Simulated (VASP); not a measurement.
# Nb2AsC (P6_3/mmc) in VASP: notebook

The runs below take Nb2AsC through single point, with PBE, RPBE, LDA.

All numbers are computed with VASP 6.6.1; they aren't measurements. Logs are shortened: lines on timing, memory, paths and dates and some standing lists are left out, and cuts for length are marked.

### 1 Starting point

It takes space group P6_3/mmc (No. 194, hexagonal). The conventional cell has a = 3.357 Å, b = 3.357 Å, c = 11.932 Å, α = 90.00°, β = 90.00°, γ = 120.00°. Around Nb (site symmetry 3m) lie 3 C at 2.24 Å. As (site symmetry -6m2) is surrounded by 6 Nb at 2.68 Å. C (site symmetry -3m) has 6 Nb at 2.24 Å as nearest neighbours.

The cell comes from a database or a generator and needn't be the stable form of this composition.

### 2 Single point, PBE

INCAR

```
SYSTEM = Nb2AsC
ALGO = Normal
EDIFF = 1E-6
ENCUT = 500
GGA = PE
ISIF = 2
ISMEAR = 0
LASPH = .TRUE.
LCHARG = .FALSE.
LREAL = .FALSE.
LWAVE = .FALSE.
NELM = 60
PREC = Accurate
SIGMA = 0.05
```

KPOINTS

```
k-points
0
G
  9 9 3
  0 0 0
```

POSCAR

```
Nb2AsC
3.3572
    1.000012414244      0.000000000000      0.000000000000
   -0.500006207107      0.866036154831      0.000000000000
    0.000000000000      0.000000000000      3.554139273800
Nb As C
4 2 2
Direct
    0.3333333333      0.6666666667      0.0946661600
    0.6666666667      0.3333333333      0.5946661600
    0.6666666667      0.3333333333      0.9053338400
    0.3333333333      0.6666666667      0.4053338400
    0.3333333333      0.6666666667      0.7500000000
    0.6666666667      0.3333333333      0.2500000000
    0.0000000000      0.0000000000      0.0000000000
    0.0000000000      0.0000000000      0.5000000000
```

Potentials or basis: VASP PAW PBE potentials, release 64 (Nb_pv, As, C).

Launch:

```console
cat potpaw_PBE.64/Nb_pv/POTCAR potpaw_PBE.64/As/POTCAR potpaw_PBE.64/C/POTCAR > POTCAR
mpirun -np 1 vasp_std > vasp.out
```

OUTCAR:

```text
SYSTEM = Nb2AsC
   EDIFF = 1E-6
   ENCUT = 500
   GGA = PE
   ISIF = 2
   ISMEAR = 0
   LASPH = .TRUE.
   LREAL = .FALSE.
   NELM = 60
   PREC = Accurate

 ion  position               nearest neighbor table
   1  0.333  0.667  0.095-   7 2.24   7 2.24   7 2.24   6 2.68   6 2.68   6 2.68   3 2.98   3 2.98
                             3 2.98
   2  0.667  0.333  0.595-   8 2.24   8 2.24   8 2.24   5 2.68   5 2.68   5 2.68   4 2.98   4 2.98
                             4 2.98
   3  0.667  0.333  0.905-   7 2.24   7 2.24   7 2.24   5 2.68   5 2.68   5 2.68   1 2.98   1 2.98
                             1 2.98
   4  0.333  0.667  0.405-   8 2.24   8 2.24   8 2.24   6 2.68   6 2.68   6 2.68   2 2.98   2 2.98
                             2 2.98
   5  0.333  0.667  0.750-   2 2.68   3 2.68   2 2.68   3 2.68   2 2.68   3 2.68
   6  0.667  0.333  0.250-   1 2.68   4 2.68   1 2.68   4 2.68   1 2.68   4 2.68
   7  0.000  0.000  0.000-   1 2.24   3 2.24   1 2.24   3 2.24   3 2.24   1 2.24
   8  0.000  0.000  0.500-   2 2.24   4 2.24   4 2.24   2 2.24   2 2.24   4 2.24

  LATTYP: Found a hexagonal cell.
 ALAT       =     3.3572416771
 C/A-ratio  =     3.5540951524

  Lattice vectors:

 A1 = (   3.3572416771,   0.0000000000,   0.0000000000)
 A2 = (  -1.6786208385,   2.9074565790,   0.0000000000)
 A3 = (   0.0000000000,   0.0000000000,  11.9319563700)

Analysis of symmetry for initial positions (statically):
=====================================================================
 Subroutine PRICEL returns:
 Original cell was already a primitive cell.

 Routine SETGRP: Setting up the symmetry group for a
 hexagonal supercell.

 Subroutine GETGRP returns: Found 24 space group operations
 (whereof 12 operations were pure point group operations)
 out of a pool of 24 trial point group operations.

The static configuration has the point symmetry D_3d.
 The point group associated with its full space group is D_6h.

Analysis of symmetry for dynamics (positions and initial velocities):
=====================================================================
 Subroutine PRICEL returns:
 Original cell was already a primitive cell.

 Routine SETGRP: Setting up the symmetry group for a
 hexagonal supercell.

 Subroutine GETGRP returns: Found 24 space group operations
 (whereof 12 operations were pure point group operations)
 out of a pool of 24 trial point group operations.

The dynamic configuration has the point symmetry D_3d.
 The point group associated with its full space group is D_6h.

 Subroutine INISYM returns: Found 24 space group operations
 (whereof 12 operations are pure point group operations),
 and found     1 'primitive' translations

----------------------------------------------------------------------------------------

                                     Primitive cell

  volume of cell :     116.4682

  direct lattice vectors                    reciprocal lattice vectors
     3.357241677  0.000000000  0.000000000     0.297863573  0.171971614  0.000000000
    -1.678620838  2.907456579  0.000000000     0.000000000  0.343943228  0.000000000
     0.000000000  0.000000000 11.931956370     0.000000000  0.000000000  0.083808553

  length of vectors
     3.357241677  3.357241677 11.931956370     0.343943228  0.343943228  0.083808553

  position of ions in fractional coordinates (direct lattice)
     0.333333333  0.666666667  0.094666160
     0.666666667  0.333333333  0.594666160
     0.666666667  0.333333333  0.905333840
     0.333333333  0.666666667  0.405333840
     0.333333333  0.666666667  0.750000000
     0.666666667  0.333333333  0.250000000
     0.000000000  0.000000000  0.000000000
     0.000000000  0.000000000  0.500000000

  ion indices of the primitive-cell ions
   primitive index   ion index
                 1           1
                 2           2
                 3           3
                 4           4
                 5           5
                 6           6
                 7           7
                 8           8

----------------------------------------------------------------------------------------

 KPOINTS: k-points

Automatic generation of k-mesh.
 Grid dimensions read from file:
 generate k-points for:    9    9    3

 Generating k-lattice:

  Cartesian coordinates                     Fractional coordinates (reciprocal lattice)
     0.033095953  0.019107957  0.000000000     0.111111111 -0.000000000  0.000000000
     0.000000000  0.038215914  0.000000000     0.000000000  0.111111111  0.000000000
     0.000000000  0.000000000  0.027936184     0.000000000  0.000000000  0.333333333

  Length of vectors
     0.038215914  0.038215914  0.027936184

  Shift w.r.t. Gamma in fractional coordinates (k-lattice)
     0.000000000  0.000000000  0.000000000

 Subroutine IBZKPT returns following result:
 ===========================================

 Found     24 irreducible k-points:

 Following reciprocal coordinates:
            Coordinates               Weight
  0.000000  0.000000  0.000000      1.000000
  0.111111  0.000000  0.000000      6.000000
  0.222222  0.000000  0.000000      6.000000
  0.333333  0.000000  0.000000      6.000000
  0.444444  0.000000  0.000000      6.000000
  0.111111  0.111111  0.000000      6.000000
[... 16 lines left out ...]
  0.333333  0.222222  0.333333     24.000000
  0.333333  0.333333  0.333333      4.000000
   k-points           NKPTS =     24   k-points in BZ     NKDIM =     24   number of bands    NBANDS=     37
   number of dos      NEDOS =    301   number of ions     NIONS =      8
   total plane-waves  NPLWV =  51840
   dimension x,y,z NGX =    24 NGY =   24 NGZ =   90
   dimension x,y,z NGXF=    48 NGYF=   48 NGZF=  180
   ions per type =               4   2   2
   NGX,Y,Z   is equivalent  to a cutoff of  11.88, 11.88, 12.54 a.u.
   NGXF,Y,Z  is equivalent  to a cutoff of  23.77, 23.77, 25.08 a.u.
 SYSTEM =  Nb2AsC
   PREC   = accura    normal or accurate (medium, high low for compatibility)
   ISTART =      0    job   : 0-new  1-cont  2-samecut
   ICHARG =      2    charge: 1-file 2-atom 10-const
   ISPIN  =      1    spin polarized calculation?
   LNONCOLLINEAR =      F non collinear calculations
   LSORBIT =      F    spin-orbit coupling
   LASPH  =      T    aspherical Exc in radial PAW
   ENCUT  =  500.0 eV  36.75 Ry    6.06 a.u.   6.12  6.12 21.75*2*pi/ulx,y,z
   NELM   =     60;   NELMIN=  2; NELMDL= -5     # of ELM steps
   EDIFF  = 0.1E-05   stopping-criterion for ELM
   LREAL  =      F    real-space projection
   EDIFFG = 0.1E-04   stopping-criterion for IOM
   NSW    =      0    number of steps for IOM
   IBRION =     -1    ionic relax: 0-MD 1-quasi-New 2-CG
   NFREE  =      0    steps in history (QN), initial steepest desc. (CG)
   ISIF   =      2    stress and relaxation
   ISYM   =      2    0-nonsym 1-usesym 2-fastsym
   POTIM  = 0.5000    time-step for ionic-motion
   TEBEG  =    0.0;   TEEND  =   0.0 temperature during run
   PSTRESS=    0.0 pullay stress
   NELECT =      62.0000    total number of electrons
   NUPDOWN=      -1.0000    fix difference up-down
   EMIN   =  10.00;   EMAX   =-10.00  energy-range for DOS
   EFERMI =   0.00;   METHOD = LEGACY
   ISMEAR =     0;   SIGMA  =   0.05  broadening in eV -4-tet -1-fermi 0-gaus
   EFERMI_NEDOS =   21; number of points for ismear=-14 and -15
   IALGO  =     38    algorithm
   IMIX   =      4    mixing-type and parameters
     AMIX     =   0.40;   BMIX     =  1.00
     AMIX_MAG =   1.60;   BMIX_MAG =  1.00
  volume/ion in A,a.u.               =      14.56        98.25
  Fermi-wavevector in a.u.,A,eV,Ry     =   1.326792  2.507274 23.951389  1.760377
  Thomas-Fermi vector in A             =   2.456153
   LORBIT       =      0    0 simple, 1 ext, 2 COOP (PROOUT), +10 PAW based schemes
   GGA     = PE    functional components
   LHFCALC =     F    Hartree Fock is set to
   AEXX    =    0.0000 exact exchange contribution
   IVDW    =     0    specifies the selected vdW correction
   LEPSILON=     F    determine dielectric tensor
   LRPA    =     F    only Hartree local field effects (RPA)
 non-spin polarized calculation
 Gauss-broadening in eV      SIGMA  =   0.05
  energy-cutoff  :      500.00
  volume of cell :      116.47
 maximum number of plane-waves:      2988
   NGX = 13   NGY = 13   NGZ = 43

 number of electron      62.0000011 magnetization

 Free energy of the ion-electron system (eV)
  ---------------------------------------------------
  ext. energy  EPLUGINS =         0.00000000
  ---------------------------------------------------
  free energy    TOTEN  =       -73.11829698 eV

  energy without entropy =      -73.11363938  energy(sigma->0) =      -73.11596818

 E-fermi :   6.9742     XC(G=0): -12.1909

 val. band max:        6.9517896144   @ k =   0.3333   0.0000   0.0000
 cond. band min:       6.9773019961   @ k =   0.0000   0.0000   0.3333
 fundamental gap:      0.0255123816
 Fermi energy:         6.9742452385

 k-point     1 :       0.0000    0.0000    0.0000
  band No.  band energies     occupation
      1     -25.1490      2.00000
      2     -25.0940      2.00000
      3     -24.6088      2.00000
      4     -24.6088      2.00000
      5     -24.6047      2.00000
      6     -24.6047      2.00000
[... 29 lines left out ...]
     36       7.9642      0.00000
     37       8.4437      0.00000

 k-point     2 :       0.1111    0.0000    0.0000
  band No.  band energies     occupation
      1     -25.1345      2.00000
      2     -25.0821      2.00000
      3     -24.6963      2.00000
      4     -24.6762      2.00000
      5     -24.6270      2.00000
      6     -24.6228      2.00000
[... 29 lines left out ...]
     36       7.8264      0.00000
     37       8.3667      0.00000

 k-point     3 :       0.2222    0.0000    0.0000
  band No.  band energies     occupation
      1     -25.1014      2.00000
      2     -25.0570      2.00000
      3     -24.8308      2.00000
      4     -24.8096      2.00000
      5     -24.6692      2.00000
      6     -24.6645      2.00000
[... 29 lines left out ...]
     36       8.0051      0.00000
     37       8.5562      0.00000

 k-point     4 :       0.3333    0.0000    0.0000
  band No.  band energies     occupation
      1     -25.0788      2.00000
      2     -25.0475      2.00000
      3     -24.9638      2.00000
      4     -24.9406      2.00000
      5     -24.7132      2.00000
      6     -24.7078      2.00000
[... 29 lines left out ...]
     36       8.4403      0.00000
     37       8.6922      0.00000
[... 683 lines left out ...]
      1     -25.0566      2.00000
      2     -25.0430      2.00000
      3     -24.9473      2.00000
      4     -24.9361      2.00000
      5     -24.8365      2.00000
      6     -24.8290      2.00000
[... 29 lines left out ...]
     36       8.7604      0.00000
     37       9.3031      0.00000

 k-point    23 :       0.3333    0.2222    0.3333
  band No.  band energies     occupation
      1     -25.0386      2.00000
      2     -25.0285      2.00000
      3     -24.9934      2.00000
      4     -24.9812      2.00000
      5     -24.8754      2.00000
      6     -24.8684      2.00000
[... 29 lines left out ...]
     36       8.9792      0.00000
     37       9.0396      0.00000

 k-point    24 :       0.3333    0.3333    0.3333
  band No.  band energies     occupation
      1     -24.9897      2.00000
      2     -24.9897      2.00000
      3     -24.9705      2.00000
      4     -24.9705      2.00000
      5     -24.9530      2.00000
      6     -24.9491      2.00000
[... 29 lines left out ...]
     36       8.8678      0.00000
     37       8.9975      0.00000

------------------------ aborting loop because EDIFF is reached ----------------------------------------

  FORCE on cell =-STRESS in cart. coord.  units (eV):
  Direction    XX          YY          ZZ          XY          YZ          ZX
  --------------------------------------------------------------------------------------
  -------------------------------------------------------------------------------------
  Total       -0.0747262     -0.0747262      1.4254652     -0.0000000      0.0000000     -0.0000000
  in kB       -1.0279589     -1.0279589     19.6091927     -0.0000000      0.0000000     -0.0000000
  external PRESSURE =       5.8510916 kB  Pullay stress =       0.0000000 kB

 VOLUME and BASIS-vectors are now :
 -----------------------------------------------------------------------------
  energy-cutoff  :      500.00
  volume of cell :      116.47
      direct lattice vectors                 reciprocal lattice vectors
     3.357241677  0.000000000  0.000000000     0.297863573  0.171971614  0.000000000
    -1.678620838  2.907456579  0.000000000     0.000000000  0.343943228  0.000000000
     0.000000000  0.000000000 11.931956370     0.000000000  0.000000000  0.083808553

 POSITION                                       TOTAL-FORCE (eV/Angst)
 -----------------------------------------------------------------------------------
     -0.00000      1.93830      1.12955        -0.000000     -0.000000     -0.147780
      1.67862      0.96915      7.09553         0.000000      0.000000     -0.147780
      1.67862      0.96915     10.80240         0.000000      0.000000      0.147780
     -0.00000      1.93830      4.83643        -0.000000     -0.000000      0.147780
     -0.00000      1.93830      8.94897         0.000000     -0.000000     -0.000000
      1.67862      0.96915      2.98299        -0.000000     -0.000000     -0.000000
      0.00000      0.00000      0.00000        -0.000000     -0.000000     -0.000000
      0.00000      0.00000      5.96598        -0.000000     -0.000000     -0.000000
 -----------------------------------------------------------------------------------
    total drift:                               -0.000000      0.000000     -0.000000

  FREE ENERGIE OF THE ION-ELECTRON SYSTEM (eV)
  ---------------------------------------------------
  free  energy   TOTEN  =       -73.1182969787 eV

  energy  without entropy=      -73.1136393844  energy(sigma->0) =      -73.11596818
```

Run time: 59 s. Hardware: 1 thread of Intel Xeon 6975P-C (Granite Rapids), shared host; peak memory 0.26 GiB.

Results:

```
Free energy            : -73.1183 eV
Pressure               : 0.6 GPa
Largest force          : 0.148 eV/Å
Band gap on the k mesh : none (metal or under the smearing width)
```

Forces in eV/Å, atoms in the order of the input:
```
Nb   0.000  0.000 -0.148
Nb   0.000  0.000 -0.148
Nb   0.000  0.000  0.148
Nb   0.000  0.000  0.148
As   0.000  0.000  0.000
As   0.000  0.000  0.000
C    0.000  0.000  0.000
C    0.000  0.000  0.000
```

(Part 1 of 2 ends here.)
